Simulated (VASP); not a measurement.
# LiAg3 (Pm-3m) in VASP: a series of runs, part 2 of 2

VASP 6.6.1. Earlier steps stand in the parts before.

### 4 Single point, PBEsol

INCAR

```
SYSTEM = LiAg3
PREC = Accurate ; ENCUT = 520
EDIFF = 1E-7 ; ISMEAR = -1
SIGMA = 0.1 ; LREAL = .FALSE.
LASPH = .TRUE. ; NELM = 60
ALGO = Normal ; ISIF = 2
LWAVE = .FALSE. ; LCHARG = .FALSE.
GGA = PS ; NBANDS = 26
```

KPOINTS

```
regular mesh
0
G
  7 7 7
  0 0 0
```

POSCAR

```
LiAg3
1.0
    4.0451275400      0.0000000000      0.0000000000
    0.0000000000      4.0451275400      0.0000000000
    0.0000000000      0.0000000000      4.0451275400
Li Ag
1 3
Direct
    0.0000000000      0.0000000000      0.0000000000
    0.0000000000      0.5000000000      0.5000000000
    0.5000000000      0.0000000000      0.5000000000
    0.5000000000      0.5000000000      0.0000000000
```

Potentials or basis: VASP PAW PBE potentials, release 64 (Li_sv, Ag).

On the command line:

```console
$ cat potpaw_PBE.64/Li_sv/POTCAR potpaw_PBE.64/Ag/POTCAR > POTCAR
$ mpirun -np 1 vasp_std > vasp.out
```

OUTCAR:

```text
SYSTEM = LiAg3
   PREC = Accurate
   ENCUT = 520
   EDIFF = 1E-7
   ISMEAR = -1
   LREAL = .FALSE.
   LASPH = .TRUE.
   NELM = 60
   ISIF = 2
   GGA = PS

 ion  position               nearest neighbor table
   1  0.000  0.000  0.000-   2 2.86   3 2.86   4 2.86   2 2.86   3 2.86   2 2.86   4 2.86   2 2.86
                             3 2.86   4 2.86   3 2.86   4 2.86
   2  0.000  0.500  0.500-   1 2.86   3 2.86   4 2.86   1 2.86   4 2.86   1 2.86   3 2.86   1 2.86
                             3 2.86   4 2.86   4 2.86   3 2.86
   3  0.500  0.000  0.500-   1 2.86   2 2.86   4 2.86   1 2.86   4 2.86   2 2.86   4 2.86   4 2.86
                             1 2.86   2 2.86   1 2.86   2 2.86
   4  0.500  0.500  0.000-   1 2.86   2 2.86   3 2.86   2 2.86   3 2.86   1 2.86   3 2.86   3 2.86
                             1 2.86   2 2.86   2 2.86   1 2.86

  LATTYP: Found a simple cubic cell.
 ALAT       =     4.0451275400

  Lattice vectors:

 A1 = (   4.0451275400,   0.0000000000,   0.0000000000)
 A2 = (   0.0000000000,   4.0451275400,   0.0000000000)
 A3 = (   0.0000000000,   0.0000000000,   4.0451275400)

Analysis of symmetry for initial positions (statically):
=====================================================================
 Subroutine PRICEL returns:
 Original cell was already a primitive cell.

 Routine SETGRP: Setting up the symmetry group for a
 simple cubic supercell.

 Subroutine GETGRP returns: Found 48 space group operations
 (whereof 48 operations were pure point group operations)
 out of a pool of 48 trial point group operations.

The static configuration has the point symmetry O_h .

Analysis of symmetry for dynamics (positions and initial velocities):
=====================================================================
 Subroutine PRICEL returns:
 Original cell was already a primitive cell.

 Routine SETGRP: Setting up the symmetry group for a
 simple cubic supercell.

 Subroutine GETGRP returns: Found 48 space group operations
 (whereof 48 operations were pure point group operations)
 out of a pool of 48 trial point group operations.

The dynamic configuration has the point symmetry O_h .

 Subroutine INISYM returns: Found 48 space group operations
 (whereof 48 operations are pure point group operations),
 and found     1 'primitive' translations

----------------------------------------------------------------------------------------

                                     Primitive cell

  volume of cell :      66.1907

  direct lattice vectors                    reciprocal lattice vectors
     4.045127540  0.000000000  0.000000000     0.247210994  0.000000000  0.000000000
     0.000000000  4.045127540  0.000000000     0.000000000  0.247210994  0.000000000
     0.000000000  0.000000000  4.045127540     0.000000000  0.000000000  0.247210994

  length of vectors
     4.045127540  4.045127540  4.045127540     0.247210994  0.247210994  0.247210994

  position of ions in fractional coordinates (direct lattice)
     0.000000000  0.000000000  0.000000000
     0.000000000  0.500000000  0.500000000
     0.500000000  0.000000000  0.500000000
     0.500000000  0.500000000  0.000000000

  ion indices of the primitive-cell ions
[... 28 lines left out ...]
 ===========================================

 Found     20 irreducible k-points:

 Following reciprocal coordinates:
            Coordinates               Weight
  0.000000  0.000000  0.000000      1.000000
  0.142857  0.000000  0.000000      6.000000
  0.285714  0.000000  0.000000      6.000000
  0.428571  0.000000  0.000000      6.000000
  0.142857  0.142857  0.000000     12.000000
  0.285714  0.142857  0.000000     24.000000
[... 12 lines left out ...]
  0.428571  0.428571  0.285714     24.000000
  0.428571  0.428571  0.428571      8.000000
   k-points           NKPTS =     20   k-points in BZ     NKDIM =     20   number of bands    NBANDS=     26
   number of dos      NEDOS =    301   number of ions     NIONS =      4
   total plane-waves  NPLWV =  27000
   dimension x,y,z NGX =    30 NGY =   30 NGZ =   30
   dimension x,y,z NGXF=    60 NGYF=   60 NGZF=   60
   ions per type =               1   3
   NGX,Y,Z   is equivalent  to a cutoff of  12.33, 12.33, 12.33 a.u.
   NGXF,Y,Z  is equivalent  to a cutoff of  24.66, 24.66, 24.66 a.u.
 SYSTEM =  LiAg3
   PREC   = accura    normal or accurate (medium, high low for compatibility)
   ISTART =      0    job   : 0-new  1-cont  2-samecut
   ICHARG =      2    charge: 1-file 2-atom 10-const
   ISPIN  =      1    spin polarized calculation?
   LNONCOLLINEAR =      F non collinear calculations
   LSORBIT =      F    spin-orbit coupling
   LASPH  =      T    aspherical Exc in radial PAW
   ENCUT  =  520.0 eV  38.22 Ry    6.18 a.u.   7.52  7.52  7.52*2*pi/ulx,y,z
   NELM   =     60;   NELMIN=  2; NELMDL= -5     # of ELM steps
   EDIFF  = 0.1E-06   stopping-criterion for ELM
   LREAL  =      F    real-space projection
   EDIFFG = 0.1E-05   stopping-criterion for IOM
   NSW    =      0    number of steps for IOM
   IBRION =     -1    ionic relax: 0-MD 1-quasi-New 2-CG
   NFREE  =      0    steps in history (QN), initial steepest desc. (CG)
   ISIF   =      2    stress and relaxation
   ISYM   =      2    0-nonsym 1-usesym 2-fastsym
   POTIM  = 0.5000    time-step for ionic-motion
   TEBEG  =    0.0;   TEEND  =   0.0 temperature during run
   PSTRESS=    0.0 pullay stress
   NELECT =      36.0000    total number of electrons
   NUPDOWN=      -1.0000    fix difference up-down
   EMIN   =  10.00;   EMAX   =-10.00  energy-range for DOS
   EFERMI =   0.00;   METHOD = LEGACY
   ISMEAR =    -1;   SIGMA  =   0.10  broadening in eV -4-tet -1-fermi 0-gaus
   EFERMI_NEDOS =   21; number of points for ismear=-14 and -15
   IALGO  =     38    algorithm
   IMIX   =      4    mixing-type and parameters
     AMIX     =   0.40;   BMIX     =  1.00
     AMIX_MAG =   1.60;   BMIX_MAG =  1.00
  volume/ion in A,a.u.               =      16.55       111.67
  Fermi-wavevector in a.u.,A,eV,Ry     =   1.336319  2.525277 24.296579  1.785748
  Thomas-Fermi vector in A             =   2.464955
   LORBIT       =      0    0 simple, 1 ext, 2 COOP (PROOUT), +10 PAW based schemes
   GGA     = PS    functional components
   LHFCALC =     F    Hartree Fock is set to
   AEXX    =    0.0000 exact exchange contribution
   IVDW    =     0    specifies the selected vdW correction
   LEPSILON=     F    determine dielectric tensor
   LRPA    =     F    only Hartree local field effects (RPA)
 non-spin polarized calculation
  energy-cutoff  :      520.00
  volume of cell :       66.19
 maximum number of plane-waves:      1806
 NGX is ok and might be reduce to    30
   NGX = 15   NGY = 15   NGZ = 15

 number of electron      35.9999964 magnetization

 Free energy of the ion-electron system (eV)
  ---------------------------------------------------
  ext. energy  EPLUGINS =         0.00000000
  ---------------------------------------------------
  free energy    TOTEN  =       -12.43001853 eV

  energy without entropy =      -12.39164137  energy(sigma->0) =      -12.41082995

 E-fermi :   6.5941     XC(G=0): -11.3809

 val. band max:        6.5756685453   @ k =   0.4286   0.4286   0.4286
 cond. band min:       6.6113069683   @ k =   0.2857   0.2857   0.0000
 fundamental gap:      0.0356384229
 Fermi energy:         6.5941062941

 k-point     1 :       0.0000    0.0000    0.0000
  band No.  band energies     occupation
      1     -38.5077      2.00000
      2      -0.5753      2.00000
      3       0.4286      2.00000
      4       0.7625      2.00000
      5       0.7625      2.00000
      6       0.7625      2.00000
[... 569 lines left out ...]
     25      21.3936      0.00000
     26      21.3945      0.00000

------------------------ aborting loop because EDIFF is reached ----------------------------------------

  FORCE on cell =-STRESS in cart. coord.  units (eV):
  Direction    XX          YY          ZZ          XY          YZ          ZX
  --------------------------------------------------------------------------------------
  -------------------------------------------------------------------------------------
  Total       -1.2064151     -1.2064151     -1.2064151     -0.0000000     -0.0000000     -0.0000000
  in kB      -29.2018719    -29.2018719    -29.2018719     -0.0000000     -0.0000000     -0.0000000
  external PRESSURE =     -29.2018719 kB  Pullay stress =       0.0000000 kB

 VOLUME and BASIS-vectors are now :
 -----------------------------------------------------------------------------
  energy-cutoff  :      520.00
  volume of cell :       66.19
      direct lattice vectors                 reciprocal lattice vectors
     4.045127540  0.000000000  0.000000000     0.247210994  0.000000000  0.000000000
     0.000000000  4.045127540  0.000000000     0.000000000  0.247210994  0.000000000
     0.000000000  0.000000000  4.045127540     0.000000000  0.000000000  0.247210994

 POSITION                                       TOTAL-FORCE (eV/Angst)
 -----------------------------------------------------------------------------------
      0.00000      0.00000      0.00000         0.000000      0.000000      0.000000
      0.00000      2.02256      2.02256         0.000000      0.000000      0.000000
      2.02256      0.00000      2.02256         0.000000      0.000000      0.000000
      2.02256      2.02256      0.00000         0.000000      0.000000      0.000000
 -----------------------------------------------------------------------------------
    total drift:                                0.000000      0.000000     -0.000000

  FREE ENERGIE OF THE ION-ELECTRON SYSTEM (eV)
  ---------------------------------------------------
  free  energy   TOTEN  =       -12.4300185305 eV

  energy  without entropy=      -12.3916413684  energy(sigma->0) =      -12.41082995
```

OSZICAR:

```text
N       E                     dE             d eps       ncg     rms          rms(c)
DAV:   1     0.214726009451E+03    0.21473E+03   -0.17495E+04  1040   0.138E+03
DAV:   2    -0.856837320376E+01   -0.22329E+03   -0.21228E+03  1076   0.303E+02
DAV:   3    -0.139813363117E+02   -0.54130E+01   -0.53690E+01  1492   0.497E+01
DAV:   4    -0.140660181467E+02   -0.84682E-01   -0.84511E-01  1372   0.513E+00
DAV:   5    -0.140668255620E+02   -0.80742E-03   -0.80729E-03  1272   0.466E-01    0.924E+00
DAV:   6    -0.124798127409E+02    0.15870E+01   -0.56065E+00  1226   0.202E+01    0.535E+00
DAV:   7    -0.124493545382E+02    0.30458E-01   -0.10091E-01  1150   0.240E+00    0.295E+00
DAV:   8    -0.124301855562E+02    0.19169E-01   -0.43944E-03  1322   0.466E-01    0.126E-01
DAV:   9    -0.124300084392E+02    0.17712E-03   -0.38033E-04  1360   0.159E-01    0.195E-02
DAV:  10    -0.124300191119E+02   -0.10673E-04   -0.26578E-05  1172   0.312E-02    0.147E-02
DAV:  11    -0.124300182993E+02    0.81267E-06   -0.17784E-06  1372   0.994E-03    0.216E-03
DAV:  12    -0.124300186936E+02   -0.39434E-06   -0.93315E-08   834   0.230E-03    0.151E-03
DAV:  13    -0.124300185422E+02    0.15136E-06   -0.17929E-08   648   0.102E-03    0.109E-04
DAV:  14    -0.124300185305E+02    0.11745E-07   -0.31567E-09   592   0.347E-04
   1 F= -.12430019E+02 E0= -.12410830E+02  d E =-.383772E-01
```

stdout:

```text
POSCAR found type information on POSCAR LiAg
 POSCAR found :  2 types and       4 ions
 scaLAPACK will be used
 -----------------------------------------------------------------------------
|                                                                             |
|                                                                             |
|     You enforced a specific xc type in the INCAR file but a different       |
|     I HOPE YOU KNOW WHAT YOU ARE DOING!                                     |
|                                                                             |
 -----------------------------------------------------------------------------

 LDA part: xc-table for (Slater+PW92), standard interpolation
 POSCAR, INCAR and KPOINTS ok, starting setup
 FFT: planning ... GRIDC
 FFT: planning ... GRID_SOFT
 FFT: planning ... GRID
 WAVECAR not read
 entering main loop
```

It took 42 s on 1 thread of AMD EPYC 7R13 (Zen 3), shared host; peak memory 0.14 GiB.

Results:

* Free energy: -12.4300 eV
* Band gap on the k mesh: none (metal or under the smearing width)

Caveat: the cutoff is under 1.25 times the usual one of these potentials, so pressure, stress and relaxed cells hold a basis-set (Pulay) error; the PAW data sets were made with another functional, which shifts forces and pressure a little.

### 5 The runs side by side

| k mesh | gap on the mesh (eV) |
| --- | --- |
| 5 × 5 × 5 | none |
| 6 × 6 × 6 | none |
| 7 × 7 × 7 | none |

Alike in all rows: task single point; level PBEsol; potentials or basis VASP PAW PBE potentials, release 64 (Li_sv, Ag); no spin polarisation; cell as given; cutoff (eV) 520; smearing fermi-dirac 0.1 eV.

Every run on the cell as given and a fine mesh finds a metal.

Caveats: the cutoff is under 1.25 times the usual one of these potentials, so pressure, stress and relaxed cells hold a basis-set (Pulay) error; the PAW data sets were made with another functional, which shifts forces and pressure a little.

Absolute energies hang on the potentials; compare differences alone.
